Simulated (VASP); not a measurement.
# TiOs (Pm-3m) in VASP: a series of runs

TiOs is run at these levels: r2SCAN; tasks: single point.

Everything below comes from runs of VASP 6.6.1. Logs are shortened: lines on timing, memory, paths and dates and some standing lists are left out, and cuts for length are marked.

### Step 1. The cell of the first run

The structure is cubic, space group Pm-3m (No. 221). Conventional cell: a = 2.952 Å, b = 2.952 Å, c = 2.952 Å, α = 90.00°, β = 90.00°, γ = 90.00°. Ti (site symmetry m-3m) has 8 Os at 2.56 Å and 6 Ti at 2.95 Å within 3.4 Å. Os (site symmetry m-3m) has 8 Ti at 2.56 Å and 6 Os at 2.95 Å within 3.4 Å.

### Step 2. Single point, r2SCAN

Input file POSCAR:

```
TiOs
1.0
    2.9515146320      0.0000000000      0.0000000000
    0.0000000000      2.9515146320      0.0000000000
    0.0000000000      0.0000000000      2.9515146320
Ti Os
1 1
Direct
    0.5000000000      0.5000000000      0.5000000000
    0.0000000000      0.0000000000      0.0000000000
```

Input file INCAR.step1:

```
SYSTEM = TiOs
PREC = Accurate ; ENCUT = 520
ISMEAR = -1 ; SIGMA = 0.05
LREAL = .False. ; LASPH = .True.
NELM = 100 ; NBANDS = 17
GGA = PE ; ALGO = Normal
EDIFF = 1E-4 ; LWAVE = .True.
LCHARG = .False.
```

Input file INCAR.step2:

```
SYSTEM = TiOs
PREC = Accurate ; ENCUT = 520
EDIFF = 1E-6 ; ISMEAR = -1
SIGMA = 0.05 ; LREAL = .False.
LASPH = .True. ; NELM = 100
ALGO = Normal ; ISIF = 2
LWAVE = .False. ; LCHARG = .True.
METAGGA = R2SCAN ; LMIXTAU = .True.
LELF = .True. ; LVHAR = .True.
NBANDS = 17 ; ISTART = 1
```

Input file KPOINTS:

```
Automatic mesh
0
Gamma
  9 9 9
  0 0 0
```

Potentials or basis: VASP PAW PBE potentials, release 64 (Ti_sv, Os).

Launch:

```bash
cat potpaw_PBE.64/Ti_sv/POTCAR potpaw_PBE.64/Os/POTCAR > POTCAR
cp INCAR.step1 INCAR
mpirun -np 1 vasp_std > vasp.out
cp INCAR.step2 INCAR
mpirun -np 1 vasp_std > vasp.out
```

OUTCAR:

```text
SYSTEM = TiOs
   PREC = Accurate
   ENCUT = 520
   EDIFF = 1E-6
   ISMEAR = -1
   LREAL = .False.
   LASPH = .True.
   NELM = 100
   ISIF = 2
   METAGGA = R2SCAN
   ISTART = 1

 ion  position               nearest neighbor table
   1  0.500  0.500  0.500-   2 2.56   2 2.56   2 2.56   2 2.56   2 2.56   2 2.56   2 2.56   2 2.56

   2  0.000  0.000  0.000-   1 2.56   1 2.56   1 2.56   1 2.56   1 2.56   1 2.56   1 2.56   1 2.56

  LATTYP: Found a simple cubic cell.
 ALAT       =     2.9515146320

  Lattice vectors:

 A1 = (   2.9515146320,   0.0000000000,   0.0000000000)
 A2 = (   0.0000000000,   2.9515146320,   0.0000000000)
 A3 = (   0.0000000000,   0.0000000000,   2.9515146320)

Analysis of symmetry for initial positions (statically):
=====================================================================
 Subroutine PRICEL returns:
 Original cell was already a primitive cell.

 Routine SETGRP: Setting up the symmetry group for a
 simple cubic supercell.

 Subroutine GETGRP returns: Found 48 space group operations
 (whereof 48 operations were pure point group operations)
 out of a pool of 48 trial point group operations.

The static configuration has the point symmetry O_h .

Analysis of symmetry for dynamics (positions and initial velocities):
=====================================================================
 Subroutine PRICEL returns:
 Original cell was already a primitive cell.

 Routine SETGRP: Setting up the symmetry group for a
 simple cubic supercell.

 Subroutine GETGRP returns: Found 48 space group operations
 (whereof 48 operations were pure point group operations)
 out of a pool of 48 trial point group operations.

The dynamic configuration has the point symmetry O_h .

 Subroutine INISYM returns: Found 48 space group operations
 (whereof 48 operations are pure point group operations),
 and found     1 'primitive' translations

----------------------------------------------------------------------------------------

                                     Primitive cell

  volume of cell :      25.7119

  direct lattice vectors                    reciprocal lattice vectors
     2.951514632  0.000000000  0.000000000     0.338809095  0.000000000  0.000000000
     0.000000000  2.951514632  0.000000000     0.000000000  0.338809095  0.000000000
     0.000000000  0.000000000  2.951514632     0.000000000  0.000000000  0.338809095

  length of vectors
     2.951514632  2.951514632  2.951514632     0.338809095  0.338809095  0.338809095

[... 79 lines left out ...]
   NELM   =    100;   NELMIN=  2; NELMDL=  0     # of ELM steps
   EDIFF  = 0.1E-05   stopping-criterion for ELM
   LREAL  =      F    real-space projection
   EDIFFG = 0.1E-04   stopping-criterion for IOM
   NSW    =      0    number of steps for IOM
   IBRION =     -1    ionic relax: 0-MD 1-quasi-New 2-CG
   NFREE  =      0    steps in history (QN), initial steepest desc. (CG)
   ISIF   =      2    stress and relaxation
   ISYM   =      2    0-nonsym 1-usesym 2-fastsym
   POTIM  = 0.5000    time-step for ionic-motion
   TEBEG  =    0.0;   TEEND  =   0.0 temperature during run
   PSTRESS=    0.0 pullay stress
   NELECT =      20.0000    total number of electrons
   NUPDOWN=      -1.0000    fix difference up-down
   EMIN   =  10.00;   EMAX   =-10.00  energy-range for DOS
   EFERMI =   0.00;   METHOD = LEGACY
   ISMEAR =    -1;   SIGMA  =   0.05  broadening in eV -4-tet -1-fermi 0-gaus
   EFERMI_NEDOS =   21; number of points for ismear=-14 and -15
   IALGO  =     38    algorithm
   IMIX   =      4    mixing-type and parameters
     AMIX     =   0.40;   BMIX     =  1.00
     AMIX_MAG =   1.60;   BMIX_MAG =  1.00
  volume/ion in A,a.u.               =      12.86        86.76
  Fermi-wavevector in a.u.,A,eV,Ry     =   1.505589  2.845151 30.841680  2.266800
  Thomas-Fermi vector in A             =   2.616418
   LORBIT       =      0    0 simple, 1 ext, 2 COOP (PROOUT), +10 PAW based schemes
   METAGGA = R2SCAN    functional components
   LHFCALC =     F    Hartree Fock is set to
   AEXX    =    0.0000 exact exchange contribution
   IVDW    =     0    specifies the selected vdW correction
   LEPSILON=     F    determine dielectric tensor
   LRPA    =     F    only Hartree local field effects (RPA)
 non-spin polarized calculation
  energy-cutoff  :      520.00
  volume of cell :       25.71
 maximum number of plane-waves:       739
 NGX is ok and might be reduce to    24
   NGX = 11   NGY = 11   NGZ = 11

 number of electron      19.9999996 magnetization

 Free energy of the ion-electron system (eV)
  ---------------------------------------------------
  ext. energy  EPLUGINS =         0.00000000
  ---------------------------------------------------
  free energy    TOTEN  =       -67.14161047 eV

  energy without entropy =      -67.13756431  energy(sigma->0) =      -67.13958739

 E-fermi :  11.1710     XC(G=0): -15.0386

 val. band max:       11.0096723263   @ k =   0.3333   0.0000   0.0000
 cond. band min:      11.1985122533   @ k =   0.4444   0.4444   0.1111
 fundamental gap:      0.1888399270
 Fermi energy:        11.1710052041

 k-point     1 :       0.0000    0.0000    0.0000
  band No.  band energies     occupation
      1     -47.9959      2.00000
      2     -23.0779      2.00000
      3     -23.0779      2.00000
      4     -23.0779      2.00000
      5       1.4918      2.00000
      6       4.5725      2.00000
[... 457 lines left out ...]
      4     -23.0842      2.00000
      5       5.0123      2.00000
      6       5.4076      2.00000
[... 9 lines left out ...]
     16      17.3515      0.00000
     17      22.6369      0.00000

 [... further k-points ...]

------------------------ aborting loop because EDIFF is reached ----------------------------------------

  FORCE on cell =-STRESS in cart. coord.  units (eV):
  Direction    XX          YY          ZZ          XY          YZ          ZX
  --------------------------------------------------------------------------------------
  -------------------------------------------------------------------------------------
  Total        7.4282258      7.4282258      7.4282258      0.0000000      0.0000000      0.0000000
  in kB      462.8719456    462.8719456    462.8719456      0.0000000      0.0000000      0.0000000
  external PRESSURE =     462.8719456 kB  Pullay stress =       0.0000000 kB

 VOLUME and BASIS-vectors are now :
 -----------------------------------------------------------------------------
  energy-cutoff  :      520.00
  volume of cell :       25.71
      direct lattice vectors                 reciprocal lattice vectors
     2.951514632  0.000000000  0.000000000     0.338809095  0.000000000  0.000000000
     0.000000000  2.951514632  0.000000000     0.000000000  0.338809095  0.000000000
     0.000000000  0.000000000  2.951514632     0.000000000  0.000000000  0.338809095

 POSITION                                       TOTAL-FORCE (eV/Angst)
 -----------------------------------------------------------------------------------
      1.47576      1.47576      1.47576         0.000000      0.000000      0.000000
      0.00000      0.00000      0.00000         0.000000      0.000000      0.000000
 -----------------------------------------------------------------------------------
    total drift:                                0.000000      0.000000     -0.000000

  FREE ENERGIE OF THE ION-ELECTRON SYSTEM (eV)
  ---------------------------------------------------
  free  energy   TOTEN  =       -67.1416104733 eV

  energy  without entropy=      -67.1375643119  energy(sigma->0) =      -67.13958739
```

OUTCAR.step1:

```text
SYSTEM = TiOs
   PREC = Accurate
   ENCUT = 520
   ISMEAR = -1
   LREAL = .False.
   LASPH = .True.
[... 702 lines left out ...]
      1.47576      1.47576      1.47576         0.000000      0.000000      0.000000
      0.00000      0.00000      0.00000         0.000000      0.000000      0.000000
 -----------------------------------------------------------------------------------
    total drift:                                0.000000      0.000000     -0.000000

  FREE ENERGIE OF THE ION-ELECTRON SYSTEM (eV)
  ---------------------------------------------------
  free  energy   TOTEN  =       -19.9978714304 eV

  energy  without entropy=      -19.9930367156  energy(sigma->0) =      -19.99545407
```

Wall time 1.9 min (1 thread of Intel Xeon 8259CL, shared host); peak memory 0.15 GiB.

Results:

| Quantity | Value |
| --- | --- |
| Free energy | -67.1416 eV |
| Pressure | 46.3 GPa |
| Band gap on the k mesh | zero (bands 10 and 11 overlap by 0.77 eV) |

Caveat: the cell stands under pressure; the PAW data sets were made with another functional, which shifts forces and pressure a little; spin-orbit coupling is left out, which moves the levels of the heavy elements.

(Part 1 of 3 ends here.)

The gap in the log of VASP goes by the Fermi energy; the results here count the filled bands.